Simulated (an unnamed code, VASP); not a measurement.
# Cross-check of Al2O3 between VASP and the unnamed code, part 2 of 2

Wanted: the spread between two codes on one cell, functional and k mesh. The cell is taken from a series of runs on this material, whose earlier steps may have relaxed, scaled, displaced or heated it; both programs get it as it stands.

VASP 6.6.1 and the unnamed code.

So far: Starting point; the unnamed code: relaxation of cell and atoms, PBEsol.

### Step 3. VASP: relaxation of cell and atoms, PBEsol

Level of this step: PBEsol; plane waves and PAW (Al, O) (VASP).

The same cell, functional and mesh now go to VASP, with its own data sets.

Lines of VASP's logs that name or quote its potential files are left out.

File INCAR:

```
SYSTEM = Al2O3
PREC = Accurate
ENCUT = 600
EDIFF = 1E-07
NELM = 120
ISMEAR = 0
SIGMA = 0.01
LREAL = .FALSE.
ALGO = Normal
GGA = PS
NBANDS = 34
LORBIT = 11
LWAVE = .FALSE.
LCHARG = .FALSE.
ISIF = 3
IBRION = 2
NSW = 80
EDIFFG = -0.005
LASPH = .TRUE.
GGA_COMPAT = .FALSE.
NELMIN = 4
EFERMI = MIDGAP
KPAR = 2
```

File POSCAR:

```
Al2O3
1.0
    2.4068210000      1.3895790000      4.4811970000
   -2.4068210000      1.3895790000      4.4811970000
    0.0000000000     -2.7791570000      4.4811970000
Al O
4 6
Direct
    0.0000000000      0.0000000000      0.0000000000
    0.4999999028      0.4999999028      0.5000000827
    0.6932157399      0.6932157399      0.6932159894
    0.3067841401      0.3067841401      0.3067842505
    0.3956809916      0.1084037076      0.7208036510
    0.8915962274      0.2791963024      0.6043191201
    0.2791963211      0.6043189621      0.8915963667
    0.7208035590      0.3956809180      0.1084038732
    0.1084036526      0.7208035777      0.3956811198
    0.6043188885      0.8915961725      0.2791965889
```

File KPOINTS:

```
Automatic mesh
0
Gamma
6 6 6
0 0 0
```

PAW data sets: Al and O (PBE family, release 64).

The run is started by

```sh
$ mpirun -np 2 vasp_std
```

Numbers of over 12 decimals in the logs are rounded to 6 here.

The program printed:

```text
[banner, memory and clock lines left out]
running    2 mpi-ranks, on    1 nodes
 distrk:  each k-point on    1 cores,    2 groups
 distr:  one band on    1 cores,    1 groups

 POSCAR found type information on POSCAR AlO
 POSCAR found :  2 types and      10 ions
|                                                                             |
|               ----> ADVICE to this user running VASP <----                  |
|                                                                             |
|     You enforced a specific xc type in the INCAR file but a different       |
|     [... a line on the potential file left out ...]
|     I HOPE YOU KNOW WHAT YOU ARE DOING!                                     |
|                                                                             |

 LDA part: xc-table for (Slater+PW92), standard interpolation
 POSCAR, INCAR and KPOINTS ok, starting setup
 FFT: planning ... GRIDC
 FFT: planning ... GRID_SOFT
 FFT: planning ... GRID
 WAVECAR not read
 entering main loop
       N       E                     dE             d eps       ncg     rms          rms(c)
DAV:   1     0.251046828233E+03    0.25105E+03   -0.27172E+04  2736   0.149E+03
DAV:   2    -0.701923223050E+02   -0.32124E+03   -0.30828E+03  3476   0.307E+02
DAV:   3    -0.851308763207E+02   -0.14939E+02   -0.14877E+02  3488   0.669E+01
DAV:   4    -0.852738200155E+02   -0.14294E+00   -0.14283E+00  3376   0.744E+00
DAV:   5    -0.852759051279E+02   -0.20851E-02   -0.20846E-02  3438   0.898E-01    0.164E+01
DAV:   6    -0.780700822192E+02    0.72058E+01   -0.25765E+01  3340   0.269E+01    0.602E+00
DAV:   7    -0.779830732027E+02    0.87009E-01   -0.70265E-01  3424   0.436E+00    0.323E+00
DAV:   8    -0.779417318407E+02    0.41341E-01   -0.10295E-01  3374   0.242E+00    0.615E-01
DAV:   9    -0.779428012800E+02   -0.10694E-02   -0.18209E-02  3440   0.752E-01    0.328E-01
DAV:  10    -0.779432316949E+02   -0.43041E-03   -0.76232E-04  3188   0.178E-01    0.152E-01
DAV:  11    -0.779432904269E+02   -0.58732E-04   -0.43263E-04  3248   0.122E-01    0.478E-02
DAV:  12    -0.779433031300E+02   -0.12703E-04   -0.37162E-05  3124   0.357E-02    0.109E-02
DAV:  13    -0.779433019061E+02    0.12240E-05   -0.78815E-06  3448   0.160E-02    0.204E-03
DAV:  14    -0.779433018992E+02    0.68762E-08   -0.37414E-07  3144   0.362E-03
   1 F= -.77943302E+02 E0= -.77943302E+02  d E =-.779433E+02
[...]
2 F= -.77943377E+02 E0= -.77943377E+02  d E =-.755950E-04
[...]
3 F= -.77943387E+02 E0= -.77943387E+02  d E =-.850331E-04
 curvature:  -0.72 expect dE=-0.455E-04 dE for cont linesearch -0.570E-06
 trial: gam= 0.49154 g(F)=  0.320E-04 g(S)=  0.315E-04 ort = 0.936E-05 (trialstep = 0.108E+01)
 search vector abs. value=  0.993E-04
 bond charge predicted
       N       E                     dE             d eps       ncg     rms          rms(c)
DAV:   1    -0.779434733447E+02   -0.86441E-04   -0.71458E-03  2766   0.524E-01    0.558E-02
DAV:   2    -0.779434253957E+02    0.47949E-04   -0.24920E-04  3512   0.948E-02    0.189E-02
DAV:   3    -0.779434198887E+02    0.55070E-05   -0.19860E-05  3298   0.253E-02    0.738E-03
DAV:   4    -0.779434187634E+02    0.11253E-05   -0.45718E-06  3510   0.130E-02    0.354E-03
DAV:   5    -0.779434184585E+02    0.30495E-06   -0.76938E-07  3302   0.502E-03    0.682E-04
DAV:   6    -0.779434184034E+02    0.55027E-07   -0.60067E-08  1612   0.149E-03
   4 F= -.77943418E+02 E0= -.77943418E+02  d E =-.314712E-04
 trial-energy change:   -0.000031  1 .order   -0.000032   -0.000073    0.000009
 step:   0.9527(harm=  0.9578)  dis= 0.00113  next Energy=   -77.943419 (dE=-0.320E-04)
 reached required accuracy - stopping structural energy minimisation
```

From OUTCAR (step 3):

```text
ion  position               nearest neighbor table
   1  0.000  0.000  0.000-   6 1.92   5 1.92   7 1.92   8 1.92   9 1.92  10 1.92   4 2.80   3 2.80
                             3 2.80   4 2.80   4 2.80   3 2.80
   2  0.500  0.500  0.500-   5 1.92   8 1.92   9 1.92  10 1.92   7 1.92   6 1.92   4 2.60   3 2.60
                             3 3.36   3 3.36   3 3.36   4 3.36   4 3.36   4 3.36
   3  0.693  0.693  0.693-   8 1.84   5 1.84   9 1.84  10 2.01   7 2.01   6 2.01   2 2.60   1 2.80
                             1 2.80   1 2.80   4 2.87   4 2.87   4 2.87   2 3.36   2 3.36   2 3.36
   4  0.307  0.307  0.307-   7 1.84  10 1.84   6 1.84   5 2.01   8 2.01   9 2.01   2 2.60   1 2.80
                             1 2.80   1 2.80   3 2.87   3 2.87   3 2.87   2 3.36   2 3.36   2 3.36
   5  0.396  0.108  0.721-   3 1.84   1 1.92   2 1.92   4 2.01
   6  0.892  0.279  0.604-   4 1.84   1 1.92   2 1.92   3 2.01
   7  0.279  0.604  0.892-   4 1.84   1 1.92   2 1.92   3 2.01
   8  0.721  0.396  0.108-   3 1.84   1 1.92   2 1.92   4 2.01
   9  0.108  0.721  0.396-   3 1.84   1 1.92   2 1.92   4 2.01
  10  0.604  0.892  0.279-   4 1.84   1 1.92   2 1.92   3 2.01

  LATTYP: Found a trigonal (rhomboedric) cell.
 ALAT       =     5.2730298383
 COS(alpha) =     0.5833253088

 Subroutine GETGRP returns: Found  6 space group operations
 (whereof  6 operations were pure point group operations)

The static configuration has the point symmetry S_6 .

 Found     40 irreducible k-points:

   k-points           NKPTS =     40   k-points in BZ     NKDIM =     40   number of bands    NBANDS=     34

   dimension x,y,z NGX =    42 NGY =   42 NGZ =   42
   dimension x,y,z NGXF=    84 NGYF=   84 NGZF=   84

   ENCUT  =  600.0 eV  44.10 Ry    6.64 a.u.  10.53 10.53 10.53*2*pi/ulx,y,z

   NELECT =      48.0000    total number of electrons

 k-points in reciprocal lattice and weights: Automatic mesh
   0.00000000  0.00000000  0.00000000       0.005
   0.16666667  0.00000000 -0.00000000       0.028
   0.33333333  0.00000000 -0.00000000       0.028
   0.50000000  0.00000000 -0.00000000       0.014
   0.16666667  0.16666667 -0.00000000       0.028
   0.33333333  0.16666667 -0.00000000       0.028
  -0.33333333  0.00000000 -0.16666667       0.028
   0.50000000  0.16666667 -0.00000000       0.028
   0.50000000  0.00000000 -0.16666667       0.028
[...]
-0.33333333  0.50000000  0.33333333       0.028
   0.50000000  0.50000000  0.50000000       0.005

 average (electrostatic) potential at core
       1 -71.9215       2 -72.0030       3 -71.9352       4 -71.9352       5 -67.7665
       6 -67.7665       7 -67.7665       8 -67.7665       9 -67.7665      10 -67.7665

 E-fermi :   8.1488

 k-point     1 :       0.0000    0.0000    0.0000
  band No.  band energies     occupation
    ...
     20       4.4736      2.00000
     21       4.4736      2.00000
     22       5.1818      2.00000
     23       5.2138      2.00000
     24       5.2138      2.00000
     25      11.0671      0.00000
     26      13.9980      0.00000
     27      15.9072      0.00000
     28      16.7056      0.00000
     29      16.7056      0.00000
    ...

 k-point     2 :       0.1667    0.0000   -0.0000
  band No.  band energies     occupation
    ...
     20       4.2780      2.00000
     21       4.3421      2.00000
     22       4.8967      2.00000
     23       5.1669      2.00000
     24       5.2105      2.00000
     25      11.6803      0.00000
     26      14.4124      0.00000
     27      15.3788      0.00000
     28      16.1957      0.00000
     29      16.4971      0.00000
    ...

 k-point     3 :       0.3333    0.0000   -0.0000
  band No.  band energies     occupation
    ...
     20       4.1748      2.00000
     21       4.3619      2.00000
     22       4.6085      2.00000
     23       5.0553      2.00000
     24       5.1031      2.00000
     25      12.9532      0.00000
     26      14.7218      0.00000
     27      14.9198      0.00000
     28      15.3569      0.00000
     29      16.1194      0.00000
    ...

  Total       -0.0365420     -0.0365420     -0.0216233     -0.0000000     -0.0000000      0.0000000
  in kB       -0.6512570     -0.6512569     -0.3853735     -0.0000003     -0.0000000      0.0000000
  external PRESSURE =      -0.5626291 kB  Pullay stress =       0.0000000 kB

  energy-cutoff  :      600.00
  volume of cell :       89.90
      direct lattice vectors                 reciprocal lattice vectors
     2.407340406  1.389878880  4.478003637     0.207698088  0.119914555  0.074437924
    -2.407340407  1.389878879  4.478003637    -0.207698088  0.119914554  0.074437924
     0.000000000 -2.779756759  4.478003638     0.000000000 -0.239829109  0.074437951

 POSITION                                       TOTAL-FORCE (eV/Angst)
 -----------------------------------------------------------------------------------
      2.40734     -1.38988      8.95601         0.000000      0.000000      0.000000
      0.00000     -0.00000      6.71700         0.000000      0.000000      0.000000
      0.00000     -0.00000      9.31544         0.000000      0.000000      0.004571
      0.00000     -0.00000      4.11857         0.000000     -0.000000     -0.004571
      0.69089     -1.30274      5.48531         0.001950     -0.002550     -0.001689
      1.47365     -0.05304      7.94870         0.003183      0.000414      0.001689
     -0.78276     -1.24970      7.94870        -0.001233     -0.002964      0.001689
      0.78276      1.24970      5.48531         0.001233      0.002964     -0.001689
     -1.47365      0.05304      5.48531        -0.003183     -0.000414     -0.001689
     -0.69089      1.30274      7.94870        -0.001950      0.002550      0.001689
 -----------------------------------------------------------------------------------
    total drift:                                0.000000      0.003438     -0.000092

  FREE ENERGIE OF THE ION-ELECTRON SYSTEM (eV)
  ---------------------------------------------------
  free  energy   TOTEN  =       -77.9434184034 eV

  energy  without entropy=      -77.9434184034  energy(sigma->0) =      -77.94341840

 reached required accuracy - stopping structural energy minimisation

 total charge
# of ion       s       p       d       tot
------------------------------------------
    1        0.308   0.399   0.000   0.707
    2        0.299   0.382   0.000   0.680
    3        0.325   0.418   0.000   0.743
    4        0.325   0.418   0.000   0.743
    5        1.541   3.613   0.000   5.153
    6        1.541   3.613   0.000   5.153
    7        1.541   3.613   0.000   5.153
    8        1.541   3.613   0.000   5.153
    9        1.541   3.613   0.000   5.153
   10        1.541   3.613   0.000   5.153
--------------------------------------------------
tot         10.502  23.291   0.000  33.793

[... 3 further parts left out ...]
```

CONTCAR:

```
Al2O3
   1.00000000000000
     2.4073404064393031    1.3898788797839614    4.4780036374900121
    -2.4073404069221320    1.3898788789476773    4.4780036374900121
     0.0000000004828290   -2.7797567592287877    4.4780036377110406
  Al              O
     4     6
Direct
     1.0000000000000000    0.0000000000000000    1.0000000000000000
     0.4999999027999991    0.4999999027999991    0.5000000826999980
     0.6934219460332183    0.6934219460332183    0.6934221955332219
     0.3065779339667788    0.3065779339667788    0.3065780443667819
     0.3955946160394661    0.1086015894862096    0.7207496689595223
     0.8913983455137889    0.2792502844404783    0.6044054956605380
     0.2792503031404792    0.6044053376605405    0.8913984848137899
     0.7207495769595198    0.3955945424394585    0.1086017550862069
     0.1086015344862154    0.7207495956595279    0.3955947442394659
     0.6044052640605400    0.8913982906137894    0.2792505709404745
```

### Step 4. Differences

Known differences besides the potentials themselves: fixed occupations in the unnamed code, narrow Gaussian smearing in VASP; the unnamed code makes its cores anew for this functional, VASP keeps those of its PBE data sets; the unnamed code adds a Pulay correction to the stress that steers its cell, VASP none. Total energies have different zeros and are not compared.

Compared:

```
                                         quantity  unnamed  VASP  difference
                                      volume (Å³)   89.93  89.90     +0.03 %
edge a after relaxation, in the typed setting (Å)   5.273  5.271     +0.05 %
```

### Step 5. Summary of results

```yaml
difference_in_edge_a_after_relaxation_in_the_typed_setting_relaxation_of_cell_and_atoms_pbesol: 0.049 %
```

The difference in edge a after relaxation, in the typed setting is 0.049 % (relaxation of cell and atoms, PBEsol), within the 1.2 % picked in this series as the mark of a large difference, as far as the stopping tolerances let one tell. How closely two codes agree says nothing of how well the functional describes the real material.

[Lines on the potential files, build, host, timing and source positions are cut from VASP's logs without a mark.]

[Logs are printed without paths, hosts, clocks, repeated set-up lines and the standing remarks that a program may print on its own settings, such as how far it seeks lower states.]

[Hosts, paths, dates, database ids (printed as entryN), source tags and the programs' standing remarks are cut or masked in the printed files.]

[VASP runs that did not converge can be left out without a line of their own.]
